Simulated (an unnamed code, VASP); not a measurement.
**InSe in two plane-wave programs**

Wanted: the spread between two codes on one cell, functional and k mesh. The structure shown is the end of the unnamed-code relaxation below.

Main program and level: unnamed code; plane waves, with VASP 6.6.1 beside it; PBE with D3(BJ).

## 1. The structure

The structure is trigonal, space group R3m (No. 160). The conventional cell has a = 4.044 Å, b = 4.044 Å, c = 24.654 Å, α = 90.00°, β = 90.00°, γ = 120.00°. Nearest to In lie 3 Se at 2.66 Å and 1 In at 2.79 Å. Nearest to Se lie 3 In at 2.66 Å. Nearest to Se lie 3 In at 2.66 Å. Farther neighbours and most contacts between anions are not listed.

As a file:

```cif
data_structure
_symmetry_space_group_name_H-M 'R3m:H'
_symmetry_Int_Tables_number 160
_cell_length_a 4.0441
_cell_length_b 4.0441
_cell_length_c 24.6544
_cell_angle_alpha 90.000
_cell_angle_beta 90.000
_cell_angle_gamma 120.000
_cell_volume 349.19
loop_
_atom_site_label
_atom_site_type_symbol
_atom_site_symmetry_multiplicity
_atom_site_Wyckoff_symbol
_atom_site_fract_x
_atom_site_fract_y
_atom_site_fract_z
_atom_site_occupancy
In1 In 3 a 0.00000 0.00000 0.00044 1
In2 In 3 a 0.66667 0.33333 0.22067 1
Se1 Se 3 a 0.33333 0.66667 0.05220 1
Se2 Se 3 a 0.00000 0.00000 0.16899 1
```

## 2. The unnamed code: relaxation, PBE with D3(BJ)

The unnamed code runs on its PAW soft_1 files.

This run makes the geometry at which the two programs are then compared.

Input file input.yaml:

```yaml
crystal:
  lattice:
    - [4.04690403, 0.0, 0.0]
    - [-2.023452015, 3.5047216967, 0.0]
    - [0.0, 0.0, 24.65438085]
  atoms:
    - { symbol: In, position: [0.0, 0.0, 0.9999656] }
    - { symbol: In, position: [0.0, 0.0, 0.8878102] }
    - { symbol: In, position: [0.6666667, 0.3333333, 0.333299] }
    - { symbol: In, position: [0.6666667, 0.3333333, 0.2211436] }
    - { symbol: In, position: [0.3333333, 0.6666667, 0.6666323] }
    - { symbol: In, position: [0.3333333, 0.6666667, 0.5544769] }
    - { symbol: Se, position: [0.0, 0.0, 0.3848649] }
    - { symbol: Se, position: [0.0, 0.0, 0.1696593] }
    - { symbol: Se, position: [0.6666667, 0.3333333, 0.7181982] }
    - { symbol: Se, position: [0.6666667, 0.3333333, 0.5029926] }
    - { symbol: Se, position: [0.3333333, 0.6666667, 0.0515315] }
    - { symbol: Se, position: [0.3333333, 0.6666667, 0.8363259] }
kpoints:
  mp_grid: { grid: [8, 8, 2] }
scf:
  occupations: { method: fermi_dirac, width: 0.02 }
hamiltonian:
  xc: pbe
  pseudopotentials: { kind: paw, paw: { folder: soft_1 } }
  dispersion: d3bj
basis:
  ecutwfc: 600
output:
  forces: true
  stress: true
  write_density: true
  write_potential: true
  elf: true
  volumetric_format: npy
relax:
  f_tol: 0.005
  max_steps: 70
  cell: { stress_tol: 0.02, p_target: 0, fix: [c, alpha, beta, gamma] }
```

On the command line:

```bash
> dft run input.yaml --threads 4 --pin off --max-ram 10240MiB --backend cpu --events-out ev --progress --plain --runs-dir out
```

Numbers of over 12 decimals in the logs are rounded to 6 here.

Output:

```text
Warning: the atoms were moved onto the symmetric positions of the space group found under crystal.symmetry.tolerance 1.0e-5 (fractional; no operation is sought that the atoms, as they stand in a round, miss by more than twice it, and no atom is moved by as much as it), and the run uses the moved positions. Before a round's move an operation carried an atom to 1.66e-6 Å from where it should land, the largest such dist [...]
Warning: crystal.symmetry: narrowed to the stabiliser of the fixed cell quantities (relax.cell.fix) — unitary ops 18 → 6. The narrowing is safe, since a smaller group never makes results wrong: the run goes on under it, on as many k-points as the starting group would need, or more. Excluded: 12 operations that would move a fixed cell quantity at a test strain (relax.cell.fix fixes c, alpha, beta, gamma). The cell can leave their symmetry as it relaxes.
Engine: dft, x86_64-unknown-linux-gnu
Pseudopotentials: kind: paw
Pseudopotential: In, paw, valence charge 13, recommended cutoff 420 eV (normal), soft_1/In.paw
Pseudopotential: Se, paw, valence charge 16, recommended cutoff 420 eV (normal), soft_1/Se.paw
Functional definition: PBE
  parameter kappa = 0.804
  parameter beta = 0.066725
  exchange = pbe_x(kappa = kappa, mu = beta*pi^2/3)
  correlation = pbe_c(beta = beta)
Crystal: 12 atoms, lattice volume = 349.680 Å³
Basis set: ecut = 600 eV, 11523 PW (Γ), exchange–correlation on 72×72×400 points (8 copies of the dense FFT grid, shifted against one another)
Bands: 105, of which v1, the nominal top of the filled ones, is band 87 counted from 1 (86 counted from 0)
Symmetry: 6 space group operations
k-points: 42 of 128 (time reversal used)
Non-local potential: In, projectors of the file, l = 0: 2, l = 1: 2, l = 2: 2, l = 3: 1
Non-local potential: Se, projectors of the file, l = 0: 2, l = 1: 2, l = 2: 3, l = 3: 1
PAW form: soft (Blöchl's): semilocal exchange-correlation on the pseudo side does not see the compensation charge
[...]
SCF iter   3: F=—  HF=-66411.722316 eV  |F-HF|=—  |Δ(HF+E_count)|=  6.84e-10  Δρ=2.38e-7  dr2=3.23e-10  ethr=1.00e-12  ⟨swp⟩=1.7  Hψ=4667  notcnv=0
SCF iter   4: F=-66411.722316 eV  HF=-66411.722316 eV  |F-HF|=0.00e0  |Δ(HF+E_count)|=  4.51e-10  Δρ=5.31e-8  dr2=9.81e-12  ethr=1.00e-12  ⟨swp⟩=4.3  Hψ=19687  notcnv=0
SCF 5 converged in 4 iterations: F = -66411.722316 eV  dr2 = 9.81e-12
relax step   5: F+E_penalty+E_count = -66411.72231647 eV  Δ(F+E_penalty+E_count) = +6.665e-6 eV  max|allowed force component| = 1.000e-3 eV/Å  Δτ_max = 0.0000 Å  P = +0.106 GPa  Ω = 349.193 Å³  fix = [c, alpha, beta, gamma]  reactions: c +0.323 GPa; alpha +0.000, beta -0.000, gamma +0.000 GPa/rad  stress off target by 2.06e-3 GPa on what of the cell is left free  SCF on the basis re-selected at this cell (its energy is not comparable with the rows above)  (4 SCF iters)
basis re-selected at this cell: Δ(F+E_penalty+E_count) = +6.665e-6 eV, ΔP = -0.000 GPa vs the last step (what re-selecting the basis moved, of the pressure what is left beyond the Pulay correction that the steps carried, after the strain that the cell walked since its last selection, with what the two solves' SCF thresholds leave and, on support functions, any second-order correction that the steps lacked; it is no m [...]
SCF converged after 4 iterations
Free energy (F): -66411.722316 eV
Harris-Foulkes:  -66411.722316 eV  (|F-HF|=0.00e0)
Internal energy: -66411.722303 eV  (E = F + TS)
E sigma→0 (E₀):  -66411.722310 eV
Entropy (-TS):   -0.000014 eV (-0.001 meV/atom)
Fermi energy:    7.416562 eV
--- Per-component energies (eV) ---
  E_band       = -2748.321941
  E_kinetic    = 1973.933029
  E_local      = -24528.295383  (includes V_loc(G=0)·N_el)
  E_nonlocal   = -163.152553
  E_hartree    = 11920.451325
  E_xc         = -1367.037596
  E_vxc        = -1076.766621  (∫ρ·V_xc dr)
  E_paw        = -38037.916670  (= ΣΔE_a)
  E_vpaw       = -2794.942698  (= ΣTr[D̂ρ^β])
  E_aug_tail   = -0.000406  (compensation charges beyond the density's cutoff)
  E_ewald      = -16206.077099
  E_disp       = -3.626950  (pairwise vdW)
  E_smearing   = -0.000014  (= −TS)
  E_closure    = 0.000000  (closes the sum)
  Σ components = -66411.722316   (vs F -66411.722316, Δ=0.00e0)
--- Forces (eV/Å), atoms counted from 1 ---
  atom   1  In    -0.00000001     0.00000000    -0.00098754
  atom   2  In     0.00000000    -0.00000000     0.00100042
  atom   3  In    -0.00000001     0.00000000    -0.00098754
  atom   4  In     0.00000000    -0.00000000     0.00100042
  atom   5  In    -0.00000001     0.00000000    -0.00098754
  atom   6  In     0.00000000    -0.00000000     0.00100042
  atom   7  Se     0.00000000    -0.00000000     0.00040324
  atom   8  Se     0.00000000    -0.00000000    -0.00041623
  atom   9  Se     0.00000000    -0.00000000     0.00040324
  atom  10  Se     0.00000000    -0.00000000    -0.00041623
  atom  11  Se     0.00000000    -0.00000000     0.00040324
  atom  12  Se     0.00000000    -0.00000000    -0.00041623
  max |Σ_I F_I| component: 3.21e-7 eV/Å
--- Stress (GPa, compression-positive) ---
       -0.002063      -0.000000       0.000000
       -0.000000      -0.002063      -0.000000
        0.000000      -0.000000       0.323113
  P = ⅓ Tr σ = 0.1063 GPa (1.063 kbar)
--- Band table (eV; the first three rows and the last of 42) ---
  k-point 0: bands = [... 83 lower, 6.0641, 6.0641, 6.6658, 6.6658, 8.1290, 8.1290, 8.9756, 9.2629, ... 14 higher]
  k-point 1: bands = [... 83 lower, 6.0253, 6.0805, 6.0805, 7.3018, 7.5311, 8.7007, 8.7007, 9.3128, ... 14 higher]
  k-point 2: bands = [... 83 lower, 5.9443, 6.1013, 6.9063, 6.9356, 8.6176, 8.7162, 9.2142, 9.8970, ... 14 higher]
  k-point 41: bands = [... 83 lower, 5.2001, 5.6085, 5.6334, 5.6334, 8.3503, 8.5284, 8.5284, 8.9953, ... 14 higher]
--- Relaxed structure (4 steps of the walk, 3 accepted, 1 SCFs on fresh bases) ---
  F+E_penalty+E_count = -66411.72231647 eV   max|allowed force component| = 1.000e-3 eV/Å   (the final SCF, on the basis selected at the relaxed cell)
  cell:  # Å, volume = 349.1932 Å³
    - [4.044087, -3.4095722110282854e-19, 0]
    - [-2.022044, 3.502282, 0]
    - [0, 0, 24.65438085]
  atoms:
    - { symbol: In, position: [2.793771055393332e-10, -2.793771058586033e-10, 1.000438] }
    - { symbol: In, position: [-2.3870424411548393e-10, 2.3870424443729126e-10, 0.887334] }
    - { symbol: In, position: [0.666667, 0.333333, 0.333771] }
    - { symbol: In, position: [0.666667, 0.333333, 0.220668] }
    - { symbol: In, position: [0.333333, 0.666667, 0.667104] }
    - { symbol: In, position: [0.333333, 0.666667, 0.554001] }
    - { symbol: Se, position: [1.399461563342337e-10, -1.399461567876324e-10, 0.385535] }
    - { symbol: Se, position: [-1.806190177580832e-10, 1.8061901820894449e-10, 0.168993] }
    - { symbol: Se, position: [0.666667, 0.333333, 0.718869] }
    - { symbol: Se, position: [0.666667, 0.333333, 0.502326] }
    - { symbol: Se, position: [0.333333, 0.666667, 0.052202] }
    - { symbol: Se, position: [0.333333, 0.666667, 0.835659] }
```

Together with a second run for the bands (not shown), it took 4.3 min on 4 threads of Intel Xeon at 2.60GHz (Ice Lake), shared host.

## 3. VASP: single point, PBE with D3(BJ), pair 1

The same cell, functional, mesh and smearing now go to VASP, with its own data sets.

Lines of VASP's logs that name or quote its potential files are left out.

Input file INCAR:

```
SYSTEM = InSe
PREC = Accurate
ENCUT = 500
EDIFF = 1E-06
NELM = 120
ISMEAR = -1
SIGMA = 0.02
LREAL = .FALSE.
ALGO = Normal
GGA = PE
IVDW = 12
NBANDS = 70
LORBIT = 11
LWAVE = .FALSE.
LCHARG = .FALSE.
ISIF = 2
LASPH = .TRUE.
GGA_COMPAT = .FALSE.
EFERMI = MIDGAP
KPAR = 2
```

Input file POSCAR:

```
InSe
1.0
    4.0440871117      0.0000000000      0.0000000000
   -2.0220435558      3.5022821738      0.0000000000
    0.0000000000      0.0000000000     24.6543808500
In Se
6 6
Direct
    0.0000000003      0.9999999997      0.0004376711
    0.9999999998      0.0000000002      0.8873344439
    0.6666666669      0.3333333331      0.3337710044
    0.6666666664      0.3333333336      0.2206677772
    0.3333333336      0.6666666664      0.6671043377
    0.3333333331      0.6666666669      0.5540011105
    0.0000000001      0.9999999999      0.3855352124
    0.9999999998      0.0000000002      0.1689926727
    0.6666666668      0.3333333332      0.7188685457
    0.6666666665      0.3333333335      0.5023260060
    0.3333333335      0.6666666665      0.0522018791
    0.3333333332      0.6666666668      0.8356593393
```

Input file KPOINTS:

```
Automatic mesh
0
Gamma
8 8 2
0 0 0
```

PAW data sets: In_d and Se (PBE family, release 64).

On the command line:

```bash
> mpirun -np 2 vasp_std
```

Output:

```text
[banner, memory and clock lines left out]
running    2 mpi-ranks, on    1 nodes
 distrk:  each k-point on    1 cores,    2 groups
 distr:  one band on    1 cores,    1 groups

 POSCAR found type information on POSCAR InSe
 POSCAR found :  2 types and      12 ions
 LDA part: xc-table for (Slater+PW92), standard interpolation
 POSCAR, INCAR and KPOINTS ok, starting setup
 FFT: planning ... GRIDC
 FFT: planning ... GRID_SOFT
 FFT: planning ... GRID
 WAVECAR not read
 entering main loop
       N       E                     dE             d eps       ncg     rms          rms(c)
DAV:   1     0.123438916024E+04    0.12344E+04   -0.48374E+04  2800   0.177E+03
DAV:   2     0.172341663075E+03   -0.10620E+04   -0.10317E+04  2816   0.486E+02
DAV:   3    -0.264472665920E+02   -0.19879E+03   -0.18998E+03  3244   0.211E+02
DAV:   4    -0.430226873128E+02   -0.16575E+02   -0.16342E+02  3392   0.590E+01
DAV:   5    -0.437388971057E+02   -0.71621E+00   -0.71335E+00  3784   0.121E+01    0.127E+01
DAV:   6    -0.424558282261E+02    0.12831E+01   -0.21529E+00  3752   0.166E+01    0.691E+00
DAV:   7    -0.424387880096E+02    0.17040E-01   -0.16043E+00  4136   0.553E+00    0.201E+00
DAV:   8    -0.424270441009E+02    0.11744E-01   -0.16185E-01  4046   0.326E+00    0.143E+00
DAV:   9    -0.424321273357E+02   -0.50832E-02   -0.35544E-02  3560   0.622E-01    0.408E-01
DAV:  10    -0.424317206698E+02    0.40667E-03   -0.38081E-03  3910   0.563E-01    0.157E-01
DAV:  11    -0.424322040410E+02   -0.48337E-03   -0.18155E-03  3440   0.174E-01    0.371E-02
DAV:  12    -0.424322494136E+02   -0.45373E-04   -0.10579E-04  4552   0.593E-02    0.331E-02
DAV:  13    -0.424322687159E+02   -0.19302E-04   -0.25551E-05  2896   0.182E-02    0.942E-03
DAV:  14    -0.424322707833E+02   -0.20674E-05   -0.18246E-06  2522   0.877E-03    0.365E-03
DAV:  15    -0.424322713208E+02   -0.53756E-06   -0.66563E-07  1952   0.706E-03
   1 F= -.46058201E+02 E0= -.46058192E+02  d E =-.178027E-04
```

From OUTCAR (step 3):

```text
ion  position               nearest neighbor table
   1  0.000  1.000  0.000-  11 2.66  11 2.66  11 2.66   2 2.79
   2  1.000  0.000  0.887-  12 2.66  12 2.66  12 2.66   1 2.79
   3  0.667  0.333  0.334-   7 2.66   7 2.66   7 2.66   4 2.79
   4  0.667  0.333  0.221-   8 2.66   8 2.66   8 2.66   3 2.79
   5  0.333  0.667  0.667-   9 2.66   9 2.66   9 2.66   6 2.79
   6  0.333  0.667  0.554-  10 2.66  10 2.66  10 2.66   5 2.79
   7  0.000  1.000  0.386-   3 2.66   3 2.66   3 2.66
   8  1.000  0.000  0.169-   4 2.66   4 2.66   4 2.66
   9  0.667  0.333  0.719-   5 2.66   5 2.66   5 2.66
  10  0.667  0.333  0.502-   6 2.66   6 2.66   6 2.66
  11  0.333  0.667  0.052-   1 2.66   1 2.66   1 2.66
  12  0.333  0.667  0.836-   2 2.66   2 2.66   2 2.66

  LATTYP: Found a hexagonal cell.
 ALAT       =     4.0440871117
 C/A-ratio  =     6.0964020233

 Subroutine GETGRP returns: Found  6 space group operations
 (whereof  6 operations were pure point group operations)

The static configuration has the point symmetry C_3v.

 Found     20 irreducible k-points:

   k-points           NKPTS =     20   k-points in BZ     NKDIM =     20   number of bands    NBANDS=     70

   dimension x,y,z NGX =    30 NGY =   30 NGZ =  180
   dimension x,y,z NGXF=    60 NGYF=   60 NGZF=  360

   ENCUT  =  500.0 eV  36.75 Ry    6.06 a.u.   7.37  7.37 44.95*2*pi/ulx,y,z

   NELECT =     114.0000    total number of electrons

 k-points in reciprocal lattice and weights: Automatic mesh
   0.00000000  0.00000000  0.00000000       0.008
   0.12500000  0.00000000  0.00000000       0.047
   0.25000000  0.00000000  0.00000000       0.047
   0.37500000 -0.00000000  0.00000000       0.047
   0.50000000  0.00000000  0.00000000       0.023
   0.12500000  0.12500000  0.00000000       0.047
   0.25000000  0.12500000  0.00000000       0.094
   0.37500000  0.12500000  0.00000000       0.094
   0.25000000  0.25000000  0.00000000       0.047
[...]
0.25000000  0.25000000  0.50000000       0.047
   0.37500000  0.25000000  0.50000000       0.047

 average (electrostatic) potential at core
       1 -97.1145       2 -97.1145       3 -97.1145       4 -97.1145       5 -97.1145
       6 -97.1145       7 -54.0189       8 -54.0225       9 -54.0189      10 -54.0225
      11 -54.0189      12 -54.0225

 E-fermi :   4.3595

 k-point     1 :       0.0000    0.0000    0.0000
  band No.  band energies     occupation
    ...
     53       3.0058      2.00000
     54       3.0058      2.00000
     55       3.0058      2.00000
     56       3.6104      2.00000
     57       3.6104      2.00000
     58       5.0693      0.00000
     59       5.0693      0.00000
     60       5.9096      0.00000
     61       6.1993      0.00000
     62       6.2627      0.00000
    ...

 k-point     2 :       0.1250    0.0000    0.0000
  band No.  band energies     occupation
    ...
     53       2.8395      2.00000
     54       2.8857      2.00000
     55       3.0469      2.00000
     56       3.8539      2.00000
     57       3.8835      2.00000
     58       5.5571      0.00000
     59       5.6559      0.00000
     60       6.1513      0.00000
     61       6.8314      0.00000
     62       6.8389      0.00000
    ...

 k-point     3 :       0.2500    0.0000    0.0000
  band No.  band energies     occupation
    ...
     53       2.4878      2.00000
     54       2.5762      2.00000
     55       3.1474      2.00000
     56       3.4331      2.00000
     57       3.5841      2.00000
     58       5.8860      0.00000
     59       6.0942      0.00000
     60       6.1357      0.00000
     61       6.1623      0.00000
     62       6.5002      0.00000
    ...

 Edisp (eV)   -3.62593

  Total       0.11174     0.11174     0.80203     0.00000     0.00000     0.00000
  in kB       0.51267     0.51267     3.67987     0.00000     0.00000     0.00000
  external pressure =        1.57 kB  Pullay stress =        0.00 kB

  energy-cutoff  :      500.00
  volume of cell :      349.19
      direct lattice vectors                 reciprocal lattice vectors
     4.044087112  0.000000000  0.000000000     0.247274594  0.142764054  0.000000000
    -2.022043556  3.502282174  0.000000000     0.000000000  0.285528107  0.000000000
     0.000000000  0.000000000 24.654380850     0.000000000  0.000000000  0.040560743

 POSITION                                       TOTAL-FORCE (eV/Angst)
 -----------------------------------------------------------------------------------
     -2.02204      3.50228      0.01079        -0.000000     -0.000000     -0.015918
      4.04409      0.00000     21.87668         0.000000      0.000000      0.016092
      2.02204      1.16743      8.22892        -0.000000      0.000000     -0.015918
      2.02204      1.16743      5.44043        -0.000000      0.000000      0.016092
      0.00000      2.33485     16.44704         0.000000      0.000000     -0.015918
     -0.00000      2.33485     13.65855         0.000000      0.000000      0.016092
     -2.02204      3.50228      9.50513         0.000000      0.000000      0.015716
      4.04409      0.00000      4.16641        -0.000000     -0.000000     -0.015891
      2.02204      1.16743     17.72326         0.000000      0.000000      0.015716
      2.02204      1.16743     12.38454        -0.000000     -0.000000     -0.015891
      0.00000      2.33485      1.28701         0.000000     -0.000000      0.015716
     -0.00000      2.33485     20.60266        -0.000000      0.000000     -0.015891
 -----------------------------------------------------------------------------------
    total drift:                               -0.000001     -0.000001      0.001656

  FREE ENERGIE OF THE ION-ELECTRON SYSTEM (eV)
  ---------------------------------------------------
  free  energy   TOTEN  =       -46.0582005571 eV

  energy  without entropy=      -46.0581827544  energy(sigma->0) =      -46.05819166

 total charge
# of ion       s       p       d       tot
------------------------------------------
    1        0.861   0.655   9.882  11.399
    2        0.861   0.658   9.882  11.401
    3        0.861   0.655   9.882  11.399
    4        0.861   0.658   9.882  11.401
    5        0.861   0.655   9.882  11.399
    6        0.861   0.658   9.882  11.401
    7        1.475   2.330   0.022   3.827
    8        1.474   2.331   0.023   3.828
    9        1.475   2.330   0.022   3.827
   10        1.474   2.331   0.023   3.828
   11        1.475   2.330   0.022   3.827
   12        1.474   2.331   0.023   3.828
--------------------------------------------------
tot         14.014  17.920  59.429  91.362

[... 3 further parts left out ...]
```

The run ends at a pressure of 0.16 GPa, with forces up to 0.016 eV/Å.

## 4. Side by side

Known differences besides the potentials themselves: the data sets hold 174 valence electrons in the unnamed code (on its PAW soft_1 files) and 114 in VASP; the cutoff is 600 eV in the unnamed code and 500 eV in VASP; the unnamed code's pressure holds a Pulay correction, VASP's none. Total energies have different zeros and are not compared.

Compared:

```
              quantity  unnamed  VASP  difference
        pressure (GPa)    0.11   0.16       -0.05
gap on the k mesh (eV)   0.229  0.217      +0.012
```

The largest component of a force difference here is 15 meV/Å. A gap on the mesh is an upper bound, since the band edges may lie between its points.

(Continued in part 2 of 2.)

[Lines on the potential files, build, host, timing and source positions are cut from VASP's logs without a mark.]

[Logs are printed without paths, hosts, clocks, repeated set-up lines and the standing remarks that a program may print on its own settings, such as how far it seeks lower states.]

[Hosts, paths, dates, database ids (printed as entryN), source tags and the programs' standing remarks are cut or masked in the printed files.]

[VASP runs that did not converge can be left out without a line of their own.]
